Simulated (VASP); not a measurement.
# Ca3PbO (Pm-3m) in VASP: a series of runs

Ca3PbO is run at these levels: PBEsol; tasks: single point.

Everything below comes from runs of VASP 6.6.1. Logs are shortened: lines on timing, memory, paths and dates and some standing lists are left out, and cuts for length are marked.

## Step 1: The cell of the first run

The structure is cubic, space group Pm-3m (No. 221). The conventional cell has a = 4.879 Å, b = 4.879 Å, c = 4.879 Å, α = 90.00°, β = 90.00°, γ = 90.00°. Ca (site symmetry 4/mmm) has 2 O at 2.44 Å within 3.2 Å. Within 4.5 Å of Pb (site symmetry m-3m) lie 12 Ca at 3.45 Å and 8 O at 4.23 Å. O (site symmetry m-3m) has 6 Ca at 2.44 Å within 3.2 Å.

## Step 2: Single point, PBEsol

INCAR reads:

```
  PREC = Accurate
  ENCUT = 520
  EDIFF = 1E-7
  ISMEAR = 1
  SIGMA = 0.1
  LREAL = False
  LASPH = True
  NELM = 80
  ALGO = Normal
  ISIF = 2
  LWAVE = False
  LCHARG = True
  GGA = PS
  LELF = True
  LVHAR = True
  NBANDS = 33
```

KPOINTS reads:

```
regular mesh
0
Gamma
  5 5 5
```

POSCAR reads:

```
Ca3PbO
1.0
    4.8791002732      0.0000000000      0.0000000000
    0.0000000000      4.8791002732      0.0000000000
    0.0000000000      0.0000000000      4.8791002732
Ca Pb O
3 1 1
Direct
    0.0000000000      0.5000000000      0.5000000000
    0.5000000000      0.0000000000      0.5000000000
    0.5000000000      0.5000000000      0.0000000000
    0.0000000000      0.0000000000      0.0000000000
    0.5000000000      0.5000000000      0.5000000000
```

Potentials or basis: VASP PAW PBE potentials, release 64 (Ca_sv, Pb_d, O).

Started as:

```bash
$ cat potpaw_PBE.64/Ca_sv/POTCAR potpaw_PBE.64/Pb_d/POTCAR potpaw_PBE.64/O/POTCAR > POTCAR
$ mpirun -np 1 vasp_std > vasp.out
```

OUTCAR:

```text
PREC = Accurate
   ENCUT = 520
   EDIFF = 1E-7
   ISMEAR = 1
   LREAL = False
   LASPH = True
   NELM = 80
   ISIF = 2
   GGA = PS

 ion  position               nearest neighbor table
   1  0.000  0.500  0.500-   5 2.44   5 2.44   4 3.45   4 3.45   4 3.45   4 3.45
   2  0.500  0.000  0.500-   5 2.44   5 2.44   4 3.45   4 3.45   4 3.45   4 3.45
   3  0.500  0.500  0.000-   5 2.44   5 2.44   4 3.45   4 3.45   4 3.45   4 3.45
   4  0.000  0.000  0.000-   1 3.45   2 3.45   3 3.45   1 3.45   2 3.45   1 3.45   3 3.45   1 3.45
                             2 3.45   3 3.45   2 3.45   3 3.45
   5  0.500  0.500  0.500-   1 2.44   2 2.44   3 2.44   3 2.44   2 2.44   1 2.44

  LATTYP: Found a simple cubic cell.
 ALAT       =     4.8791002732

  Lattice vectors:

 A1 = (   4.8791002732,   0.0000000000,   0.0000000000)
 A2 = (   0.0000000000,   4.8791002732,   0.0000000000)
 A3 = (   0.0000000000,   0.0000000000,   4.8791002732)

Analysis of symmetry for initial positions (statically):
=====================================================================
 Subroutine PRICEL returns:
 Original cell was already a primitive cell.

 Routine SETGRP: Setting up the symmetry group for a
 simple cubic supercell.

 Subroutine GETGRP returns: Found 48 space group operations
 (whereof 48 operations were pure point group operations)
 out of a pool of 48 trial point group operations.

The static configuration has the point symmetry O_h .

Analysis of symmetry for dynamics (positions and initial velocities):
=====================================================================
 Subroutine PRICEL returns:
 Original cell was already a primitive cell.

 Routine SETGRP: Setting up the symmetry group for a
 simple cubic supercell.

 Subroutine GETGRP returns: Found 48 space group operations
 (whereof 48 operations were pure point group operations)
 out of a pool of 48 trial point group operations.

The dynamic configuration has the point symmetry O_h .

 Subroutine INISYM returns: Found 48 space group operations
 (whereof 48 operations are pure point group operations),
 and found     1 'primitive' translations

----------------------------------------------------------------------------------------

                                     Primitive cell

  volume of cell :     116.1500

  direct lattice vectors                    reciprocal lattice vectors
     4.879100273  0.000000000  0.000000000     0.204955821  0.000000000  0.000000000
     0.000000000  4.879100273  0.000000000     0.000000000  0.204955821  0.000000000
     0.000000000  0.000000000  4.879100273     0.000000000  0.000000000  0.204955821

  length of vectors
     4.879100273  4.879100273  4.879100273     0.204955821  0.204955821  0.204955821

  position of ions in fractional coordinates (direct lattice)
     0.000000000  0.500000000  0.500000000
     0.500000000  0.000000000  0.500000000
     0.500000000  0.500000000  0.000000000
     0.000000000  0.000000000  0.000000000
     0.500000000  0.500000000  0.500000000

  ion indices of the primitive-cell ions
   primitive index   ion index
                 1           1
                 2           2
                 3           3
                 4           4
                 5           5

----------------------------------------------------------------------------------------

 KPOINTS: regular mesh

Automatic generation of k-mesh.
 Grid dimensions read from file:
 generate k-points for:    5    5    5

 Generating k-lattice:

  Cartesian coordinates                     Fractional coordinates (reciprocal lattice)
     0.040991164  0.000000000  0.000000000     0.200000000  0.000000000  0.000000000
     0.000000000  0.040991164  0.000000000     0.000000000  0.200000000  0.000000000
     0.000000000  0.000000000  0.040991164     0.000000000  0.000000000  0.200000000

  Length of vectors
     0.040991164  0.040991164  0.040991164

  Shift w.r.t. Gamma in fractional coordinates (k-lattice)
     0.000000000  0.000000000  0.000000000

 Subroutine IBZKPT returns following result:
 ===========================================

 Found     10 irreducible k-points:

 Following reciprocal coordinates:
            Coordinates               Weight
  0.000000  0.000000  0.000000      1.000000
  0.200000  0.000000  0.000000      6.000000
  0.400000  0.000000  0.000000      6.000000
  0.200000  0.200000  0.000000     12.000000
  0.400000  0.200000  0.000000     24.000000
  0.400000  0.400000  0.000000     12.000000
  0.200000  0.200000  0.200000      8.000000
  0.400000  0.200000  0.200000     24.000000
  0.400000  0.400000  0.200000     24.000000
  0.400000  0.400000  0.400000      8.000000
   k-points           NKPTS =     10   k-points in BZ     NKDIM =     10   number of bands    NBANDS=     33
   number of dos      NEDOS =    301   number of ions     NIONS =      5
   total plane-waves  NPLWV =  46656
   dimension x,y,z NGX =    36 NGY =   36 NGZ =   36
   dimension x,y,z NGXF=    72 NGYF=   72 NGZF=   72
   ions per type =               3   1   1
   NGX,Y,Z   is equivalent  to a cutoff of  12.27, 12.27, 12.27 a.u.
   NGXF,Y,Z  is equivalent  to a cutoff of  24.53, 24.53, 24.53 a.u.
 SYSTEM =  unknown system
   PREC   = accura    normal or accurate (medium, high low for compatibility)
   ISTART =      0    job   : 0-new  1-cont  2-samecut
   ICHARG =      2    charge: 1-file 2-atom 10-const
   ISPIN  =      1    spin polarized calculation?
   LNONCOLLINEAR =      F non collinear calculations
   LSORBIT =      F    spin-orbit coupling
   LASPH  =      T    aspherical Exc in radial PAW
   ENCUT  =  520.0 eV  38.22 Ry    6.18 a.u.   9.07  9.07  9.07*2*pi/ulx,y,z
   NELM   =     80;   NELMIN=  2; NELMDL= -5     # of ELM steps
   EDIFF  = 0.1E-06   stopping-criterion for ELM
   LREAL  =      F    real-space projection
   EDIFFG = 0.1E-05   stopping-criterion for IOM
   NSW    =      0    number of steps for IOM
   IBRION =     -1    ionic relax: 0-MD 1-quasi-New 2-CG
   NFREE  =      0    steps in history (QN), initial steepest desc. (CG)
   ISIF   =      2    stress and relaxation
   ISYM   =      2    0-nonsym 1-usesym 2-fastsym
   POTIM  = 0.5000    time-step for ionic-motion
   TEBEG  =    0.0;   TEEND  =   0.0 temperature during run
   PSTRESS=    0.0 pullay stress
   NELECT =      50.0000    total number of electrons
   NUPDOWN=      -1.0000    fix difference up-down
   EMIN   =  10.00;   EMAX   =-10.00  energy-range for DOS
   EFERMI =   0.00;   METHOD = LEGACY
   ISMEAR =     1;   SIGMA  =   0.10  broadening in eV -4-tet -1-fermi 0-gaus
   EFERMI_NEDOS =   21; number of points for ismear=-14 and -15
   IALGO  =     38    algorithm
   IMIX   =      4    mixing-type and parameters
     AMIX     =   0.40;   BMIX     =  1.00
     AMIX_MAG =   1.60;   BMIX_MAG =  1.00
  volume/ion in A,a.u.               =      23.23       156.76
  Fermi-wavevector in a.u.,A,eV,Ry     =   1.236114  2.335916 20.789390  1.527977
  Thomas-Fermi vector in A             =   2.370736
   LORBIT       =      0    0 simple, 1 ext, 2 COOP (PROOUT), +10 PAW based schemes
   GGA     = PS    functional components
   LHFCALC =     F    Hartree Fock is set to
   AEXX    =    0.0000 exact exchange contribution
   IVDW    =     0    specifies the selected vdW correction
   LEPSILON=     F    determine dielectric tensor
   LRPA    =     F    only Hartree local field effects (RPA)
 non-spin polarized calculation
 Methfessel and Paxton  Order N= 1 SIGMA  =   0.10
  energy-cutoff  :      520.00
  volume of cell :      116.15
 maximum number of plane-waves:      3145
   NGX = 19   NGY = 19   NGZ = 19

 number of electron      50.0000009 magnetization

 Free energy of the ion-electron system (eV)
  ---------------------------------------------------
  ext. energy  EPLUGINS =         0.00000000
  ---------------------------------------------------
  free energy    TOTEN  =       -23.68432056 eV

  energy without entropy =      -23.68382346  energy(sigma->0) =      -23.68415486

 E-fermi :   5.0598     XC(G=0):  -9.7832

 val. band max:        4.9903227563   @ k =   0.0000   0.0000   0.0000
 cond. band min:       5.0748701419   @ k =   0.0000   0.0000   0.0000
 fundamental gap:      0.0845473856
 Fermi energy:         5.0598218481

 k-point     1 :       0.0000    0.0000    0.0000
  band No.  band energies     occupation
      1     -36.3040      2.00000
      2     -36.2267      2.00000
      3     -36.2267      2.00000
      4     -17.5815      2.00000
      5     -17.5815      2.00000
      6     -17.5815      2.00000
[... 25 lines left out ...]
     32       8.5058      0.00000
     33       8.5079      0.00000

 k-point     2 :       0.2000    0.0000    0.0000
  band No.  band energies     occupation
      1     -36.2975      2.00000
      2     -36.2330      2.00000
      3     -36.2267      2.00000
      4     -17.5761      2.00000
      5     -17.5628      2.00000
      6     -17.5628      2.00000
[... 25 lines left out ...]
     32       8.2550      0.00000
     33       8.7191      0.00000

 k-point     3 :       0.4000    0.0000    0.0000
  band No.  band energies     occupation
      1     -36.2823      2.00000
      2     -36.2478      2.00000
      3     -36.2265      2.00000
      4     -17.5534      2.00000
      5     -17.5245      2.00000
      6     -17.5245      2.00000
[... 25 lines left out ...]
     32       7.8229      0.00000
     33       8.5770      0.00000

 k-point     4 :       0.2000    0.2000    0.0000
  band No.  band energies     occupation
      1     -36.2914      2.00000
      2     -36.2353      2.00000
      3     -36.2301      2.00000
      4     -17.6366      2.00000
      5     -17.5435      2.00000
      6     -17.5002      2.00000
[... 25 lines left out ...]
     32       8.3626      0.00000
     33       8.6779      0.00000

 k-point     5 :       0.4000    0.2000    0.0000
  band No.  band energies     occupation
      1     -36.2772      2.00000
      2     -36.2478      2.00000
      3     -36.2313      2.00000
      4     -17.6845      2.00000
      5     -17.5023      2.00000
      6     -17.4810      2.00000
[... 25 lines left out ...]
     32       8.0866      0.00000
     33       8.3759      0.00000

 k-point     6 :       0.4000    0.4000    0.0000
  band No.  band energies     occupation
      1     -36.2645      2.00000
      2     -36.2492      2.00000
      3     -36.2419      2.00000
      4     -17.7972      2.00000
      5     -17.5352      2.00000
      6     -17.4485      2.00000
[... 25 lines left out ...]
     32       8.0144      0.00000
     33       8.3858      0.00000

 k-point     7 :       0.2000    0.2000    0.2000
  band No.  band energies     occupation
      1     -36.2859      2.00000
      2     -36.2353      2.00000
      3     -36.2353      2.00000
      4     -17.7093      2.00000
      5     -17.4922      2.00000
      6     -17.4922      2.00000
[... 25 lines left out ...]
     32       8.5851      0.00000
     33       8.5866      0.00000

 k-point     8 :       0.4000    0.2000    0.2000
  band No.  band energies     occupation
      1     -36.2729      2.00000
      2     -36.2478      2.00000
      3     -36.2352      2.00000
      4     -17.7887      2.00000
      5     -17.4910      2.00000
      6     -17.4769      2.00000
[... 25 lines left out ...]
     32       8.4493      0.00000
     33       8.5794      0.00000

 k-point     9 :       0.4000    0.4000    0.2000
  band No.  band energies     occupation
      1     -36.2622      2.00000
      2     -36.2492      2.00000
      3     -36.2438      2.00000
      4     -17.9042      2.00000
      5     -17.5341      2.00000
      6     -17.4806      2.00000
[... 25 lines left out ...]
     32       8.0543      0.00000
     33       8.3634      0.00000

 k-point    10 :       0.4000    0.4000    0.4000
  band No.  band energies     occupation
      1     -36.2564      2.00000
      2     -36.2490      2.00000
      3     -36.2490      2.00000
      4     -18.0305      2.00000
      5     -17.5343      2.00000
      6     -17.5292      2.00000
[... 25 lines left out ...]
     32       8.1158      0.00000
     33       8.9071      0.00000

------------------------ aborting loop because EDIFF is reached ----------------------------------------

  FORCE on cell =-STRESS in cart. coord.  units (eV):
  Direction    XX          YY          ZZ          XY          YZ          ZX
  --------------------------------------------------------------------------------------
  -------------------------------------------------------------------------------------
  Total       -1.7651976     -1.7651976     -1.7651976     -0.0000000     -0.0000000      0.0000000
  in kB      -24.3491984    -24.3491984    -24.3491984     -0.0000000     -0.0000000      0.0000000
  external PRESSURE =     -24.3491984 kB  Pullay stress =       0.0000000 kB

 VOLUME and BASIS-vectors are now :
 -----------------------------------------------------------------------------
  energy-cutoff  :      520.00
  volume of cell :      116.15
      direct lattice vectors                 reciprocal lattice vectors
     4.879100273  0.000000000  0.000000000     0.204955821  0.000000000  0.000000000
     0.000000000  4.879100273  0.000000000     0.000000000  0.204955821  0.000000000
     0.000000000  0.000000000  4.879100273     0.000000000  0.000000000  0.204955821

 POSITION                                       TOTAL-FORCE (eV/Angst)
 -----------------------------------------------------------------------------------
      0.00000      2.43955      2.43955         0.000000      0.000000      0.000000
      2.43955      0.00000      2.43955         0.000000      0.000000      0.000000
      2.43955      2.43955      0.00000         0.000000      0.000000      0.000000
      0.00000      0.00000      0.00000         0.000000      0.000000      0.000000
      2.43955      2.43955      2.43955         0.000000      0.000000      0.000000
 -----------------------------------------------------------------------------------
    total drift:                                0.000000      0.000000      0.000000

  FREE ENERGIE OF THE ION-ELECTRON SYSTEM (eV)
  ---------------------------------------------------
  free  energy   TOTEN  =       -23.6843205643 eV

  energy  without entropy=      -23.6838234592  energy(sigma->0) =      -23.68415486
```

It took 42 s on 1 thread of Intel Xeon 6975P-C, shared host; peak memory 0.22 GiB.

What came out:

| Property | Result |
| --- | --- |
| Free energy | -23.6843 eV |
| Pressure | -2.4 GPa |
| Band gap on the k mesh | zero (filled and empty bands touch) |

Levels at points of the mesh, in eV from the Fermi level:
```csv
k point,band 21,band 22,band 23,band 24,band 25,band 26,band 27,band 28,band 29,band 30
"(0.00, 0.00, 0.00)",-4.20,-4.20,-0.07,-0.07,0.02,0.02,0.02,0.67,0.67,0.67
```

Caveat: semilocal functionals underestimate gaps, so a narrow gap can read as zero; the PAW data sets were made with another functional, which shifts forces and pressure a little; spin-orbit coupling is left out, which moves the levels of the heavy elements.

## Step 3: Single point, PBEsol

This run uses another cell than the first one, of 23.69 Å³/atom.

INCAR reads:

```
SYSTEM = Ca3PbO
PREC = Accurate
ENCUT = 520
EDIFF = 1E-6
ISMEAR = 1
SIGMA = 0.1
LREAL = .False.
LASPH = .True.
NELM = 100
ALGO = Normal
ISIF = 2
LWAVE = .False.
LCHARG = .False.
GGA = PS
NBANDS = 33
```

KPOINTS reads:

```
regular mesh
0
Gamma
  5 5 5
  0 0 0
```

Changes to POSCAR since step 2:

```diff
@@ -2,5 +2,5 @@
 1.0
-    4.8791002732      0.0000000000      0.0000000000
-    0.0000000000      4.8791002732      0.0000000000
-    0.0000000000      0.0000000000      4.8791002732
+    4.9107836303      0.0000000000      0.0000000000
+    0.0000000000      4.9107836303      0.0000000000
+    0.0000000000      0.0000000000      4.9107836303
 Ca Pb O
```

Potentials or basis: VASP PAW PBE potentials, release 64 (Ca_sv, Pb_d, O).

Started as:

```bash
$ cat potpaw_PBE.64/Ca_sv/POTCAR potpaw_PBE.64/Pb_d/POTCAR potpaw_PBE.64/O/POTCAR > POTCAR
$ mpirun -np 1 vasp_std > vasp.out
```

Run time: 45 s. Hardware: 1 thread of Intel Xeon 6975P-C, shared host; peak memory 0.25 GiB.

Results (log left out):

* Free energy: -23.6448 eV
* Pressure: -3.3 GPa
* Band gap on the k mesh: zero (filled and empty bands touch)

Levels at points of the mesh, in eV from the Fermi level:
| k point | band 23 | band 24 | band 25 | band 26 | band 27 | band 28 |
| --- | --- | --- | --- | --- | --- | --- |
| (0.00, 0.00, 0.00) | -0.05 | -0.05 | 0.01 | 0.01 | 0.01 | 0.69 |

Caveat: the cell is stretched beyond the rest volume of this level; semilocal functionals underestimate gaps, so a narrow gap can read as zero; the PAW data sets were made with another functional, which shifts forces and pressure a little; spin-orbit coupling is left out, which moves the levels of the heavy elements.

## Step 4: Single point, PBEsol

This run uses another cell than the first one, of 24.14 Å³/atom.

INCAR reads:

```
SYSTEM = Ca3PbO
  PREC = Accurate
  ENCUT = 520
  EDIFF = 1E-6
  ISMEAR = 1
  SIGMA = 0.1
  LREAL = .False.
  LASPH = .True.
  NELM = 60
  ALGO = Normal
  ISIF = 2
  LWAVE = .False.
  LCHARG = .False.
  GGA = PS
  NBANDS = 33
```

KPOINTS is that of step 3.

Changes to POSCAR since step 3:

```diff
@@ -2,5 +2,5 @@
 1.0
-    4.9107836303      0.0000000000      0.0000000000
-    0.0000000000      4.9107836303      0.0000000000
-    0.0000000000      0.0000000000      4.9107836303
+    4.9420633503      0.0000000000      0.0000000000
+    0.0000000000      4.9420633503      0.0000000000
+    0.0000000000      0.0000000000      4.9420633503
 Ca Pb O
```

Started as:

```bash
$ cat potpaw_PBE.64/Ca_sv/POTCAR potpaw_PBE.64/Pb_d/POTCAR potpaw_PBE.64/O/POTCAR > POTCAR
$ mpirun -np 1 vasp_std > vasp.out
```

Run time: 49 s. Hardware: 1 thread of Intel Xeon 6975P-C, shared host; peak memory 0.26 GiB.

It converged, with:

```
Free energy            : -23.5936 eV
Pressure               : -4.1 GPa
Band gap on the k mesh : zero (filled and empty bands touch)
```

Levels at points of the mesh, in eV from the Fermi level:
```tsv
k point	band 23	band 24	band 25	band 26	band 27	band 28
(0.00, 0.00, 0.00)	-0.04	-0.04	0.00	0.00	0.00	0.71
```

Caveat: the cell is stretched beyond the rest volume of this level; semilocal functionals underestimate gaps, so a narrow gap can read as zero; the PAW data sets were made with another functional, which shifts forces and pressure a little; spin-orbit coupling is left out, which moves the levels of the heavy elements.

## Step 5: The runs side by side

```csv
cell,gap on the mesh (eV),pressure (GPa)
"a = 4.879 Å, 5 atoms",none,-2.4
"a = 4.911 Å, 5 atoms",none,-3.3
"a = 4.942 Å, 5 atoms",none,-4.1
```

Alike in all rows: task single point; level PBEsol; potentials or basis VASP PAW PBE potentials, release 64 (Ca_sv, Pb_d, O); no spin polarisation; k mesh 5 × 5 × 5; cutoff (eV) 520; smearing methfessel-paxton 0.1 eV.

Caveats: semilocal functionals underestimate gaps, so a narrow gap can read as zero; the PAW data sets were made with another functional, which shifts forces and pressure a little; spin-orbit coupling is left out, which moves the levels of the heavy elements; the cell is stretched beyond the rest volume of this level (at least some runs).

Total energies depend on the potentials used, so only differences within one code and one set of settings carry meaning.
